**Q:** The crudest calculation here, PBE on a coarse mesh, gets the c edge of white tin right to 0.3 %, while the careful PBE run misses it by 1.5 %. How can better settings do worse?

**A:** Look at a in the coarse run: it is 2.1 % too long. The measured c/a is 0.546. The six runs on the denser mesh give 0.542 to 0.545, the coarse one 0.536. Yet the two PBE volumes nearly agree, at 4.6 and 4.9 % above the measured one. The coarse cell is swollen like the other PBE cell but also squashed along c, and the two errors cancel in that one edge. These are all the levels, run with VASP 6.6.1:

| quantity | level | computed | measured | computed − measured |
| --- | --- | --- | --- | --- |
| lattice constant a (Å) | PBE, coarse k mesh, 300 eV | 5.955 | 5.8303 ± 0.0002 | +0.124 (+2.1 %) |
|  | LDA | 5.780 |  | −0.050 (−0.9 %) |
|  | PBE | 5.929 |  | +0.099 (+1.7 %) |
|  | PBE+D3(BJ) | 5.850 |  | +0.019 (+0.3 %) |
|  | PBEsol | 5.827 |  | −0.003 (−0.1 %) |
|  | r2SCAN | 5.880 |  | +0.049 (+0.8 %) |
|  | AM05 | 5.824 |  | −0.006 (−0.1 %) |
| lattice constant c (Å) | PBE, coarse k mesh, 300 eV | 3.192 | 3.1822 ± 0.0001 | +0.010 (+0.3 %) |
|  | LDA | 3.133 |  | −0.049 (−1.6 %) |
|  | PBE | 3.229 |  | +0.047 (+1.5 %) |
|  | PBE+D3(BJ) | 3.176 |  | −0.006 (−0.2 %) |
|  | PBEsol | 3.162 |  | −0.020 (−0.6 %) |
|  | r2SCAN | 3.190 |  | +0.007 (+0.2 %) |
|  | AM05 | 3.163 |  | −0.020 (−0.6 %) |

**Q:** Could the sample be at fault?

**A:** Hardly. The values come from "Role of silicon and carbon on the structural and electrochemical properties of Si-Ni₃.₄Sn₄-Al-C anodes for Li-ion batteries" (2020, arXiv:2006.12552), by Rietveld refinement of X-ray powder data. The tin is a by-product of milling silicon with Ni₃.₄Sn₄, in crystallites of 27 nm. Its peaks partly overlap those of the intermetallic, and some dissolved aluminium is not excluded. Still, the cell agrees within 0.002 Å with the database cell that the paper cites, and with the handbook values I recall, 5.83 and 3.18 Å. The tin cells listed for the carbon-containing composites were held fixed, so they confirm nothing.

**Q:** Why this choice of functionals?

**A:** LDA usually binds solids too tightly and PBE too weakly, so they should bracket the answer. PBEsol and AM05 are meant to land between them at similar cost, and D3(BJ) adds dispersion attraction to PBE for almost nothing. r2SCAN is a more elaborate check: its two relaxation stages took about 33 CPU minutes, against 8 for PBE on the same processor model, with 73 electronic iterations against 50. HSE06 and RPBE relaxations were planned but did not finish in time.

**Q:** Where do I read the cell in an output?

**A:** Take the odd run itself. `ISIF = 3` frees both cell and atoms. The primitive cell is body-centred, so a is twice the 2.977 Å in the basis vectors and c twice the 1.596 Å. The run restarts from a relaxed cell and stops after one ionic step with 0.16 kB of pressure left, which rules out an unfinished relaxation.

Input:

```
=== INCAR ===
SYSTEM = Sn
  PREC = Accurate
  ENCUT = 300
  EDIFF = 1E-7
  ISMEAR = 0
  SIGMA = 0.03
  LREAL = .FALSE.
  LASPH = .TRUE.
  NELM = 80
  ALGO = Normal
  ISIF = 3
  LWAVE = .FALSE.
  LCHARG = .FALSE.
  GGA = PE
  IBRION = 2
  NSW = 90
  EDIFFG = -0.005
=== KPOINTS ===
regular mesh
0
G
  6 6 6
  0 0 0
=== POSCAR ===
Sn
1.0
   -2.9773298103      2.9773298103      1.5958622437
    2.9773298103     -2.9773298103      1.5958622437
    2.9773298103      2.9773298103     -1.5958622437
  Sn
     2
Direct
     0.0000000000000000    0.0000000000000000    0.0000000000000000
     0.7500000000000000    0.2500000000000000    0.5000000000000000
=== PAW datasets ===
Sn (PBE set)
[the cell comes from an earlier relaxation]
```

Command:

```
mpirun -np 1 vasp_std > vasp.out
```

Output ([...] marks what is left out):

```
--- OSZICAR ---
N       E                     dE             d eps       ncg     rms          rms(c)
[...]
DAV:  10    -0.757832962051E+01    0.75181E-07   -0.22192E-06   648   0.929E-03    0.629E-04
DAV:  11    -0.757832958444E+01    0.36071E-07   -0.54815E-08   328   0.174E-03
   1 F= -.75783296E+01 E0= -.75778512E+01  d E =-.757833E+01
--- OUTCAR ---
The static configuration has the point symmetry D_2d.
 Subroutine INISYM returns: Found 16 space group operations
 Found     30 irreducible k-points:
   k-points           NKPTS =     30   k-points in BZ     NKDIM =     30   number of bands    NBANDS=      8
[...]
  in kB        0.2084900      0.2084900      0.0583859      0.0000000      0.0000000     -0.0000000
  external PRESSURE =       0.1584553 kB  Pullay stress =       0.0000000 kB
[...]
 VOLUME and BASIS-vectors are now :
  energy-cutoff  :      300.00
  volume of cell :       56.59
      direct lattice vectors                 reciprocal lattice vectors
    -2.977329810  2.977329810  1.595862244     0.000000000  0.167935711  0.313310251
     2.977329810 -2.977329810  1.595862244     0.167935711  0.000000000  0.313310251
     2.977329810  2.977329810 -1.595862244     0.167935711  0.167935711  0.000000000
[...]
 POSITION                                       TOTAL-FORCE (eV/Angst)
      0.00000      0.00000      0.00000        -0.000000     -0.000000      0.000000
      0.00000      2.97733      0.79793         0.000000      0.000000     -0.000000
[...]
  FREE ENERGIE OF THE ION-ELECTRON SYSTEM (eV)
  free  energy   TOTEN  =        -7.5783295844 eV
  energy  without entropy=       -7.5773728144  energy(sigma->0) =       -7.57785120
[...]
 reached required accuracy - stopping structural energy minimisation
[...]
```

It took 5.5 s of wall time (5 s of CPU time) on 1 MPI rank of Intel Xeon Platinum 8488C (Sapphire Rapids), shared host; peak memory 0.14 GiB.

**Q:** Then the mesh is to blame?

**A:** Probably, though three things changed at once. The other runs use a 12×12×12 mesh, 600 eV and the Sn_d dataset, which treats the 4d electrons as valence; this one has 6×6×6, 300 eV and the plain Sn dataset. I suspect the mesh because tin is a metal. In the output, the free energy and the energy without entropy differ by about 1 meV, a sign of partly filled levels.

All seven levels came out metallic, yet ran with a mesh and a narrow smearing chosen for a semiconductor. Even the denser runs may therefore be off in shape by some tenths of a percent. Repeating PBE with Sn_d at 600 eV on still denser meshes, with a smearing suited to metals, would show by how much. To find out whether the mesh alone flattens the coarse cell, one would keep Sn_d, 600 eV and the present smearing and change only the mesh, to 6×6×6.

**Q:** Which functionals can I trust for this cell?

**A:** First allow for temperature: the nuclei are static in the calculation, and the powder was presumably at room temperature. As a rough recollection, warming from absolute zero lengthens a by 0.3 % and c by 0.7 %. Against a cold crystal, PBE would be about 2 % too long on both edges. Missing spin–orbit coupling should matter far less, so weak binding in PBE is the likely cause. LDA stays too short. r2SCAN's close match in c turns into an excess of about 1 %, like the one in a. PBEsol, AM05 and PBE+D3(BJ) all have volumes within 1 % of the measured one, but the same allowance separates them: PBEsol and AM05 stay within a few tenths of a percent on both edges, while PBE+D3(BJ) becomes roughly half a percent too long. I would lean towards the first two, without ranking one above the other, since the allowance is rough and the mesh is not proven converged.

**Q:** What does this say about tin itself?

**A:** Each atom has four neighbours at about 3.0 Å and two more at the distance c, along the tetragonal axis. Those longer contacts are plausibly the softer ones, which would fit the larger expansion along c. Every computed c/a lies below the measured value, as it should if the warm crystal has stretched most in that direction. Expansion would account for roughly 0.4 % of the ratio; the denser runs fall short by 0.2 to 0.7 %, the coarse one by roughly 1.8 %. Most of the coarse run's flattening is therefore not a property of cold tin.
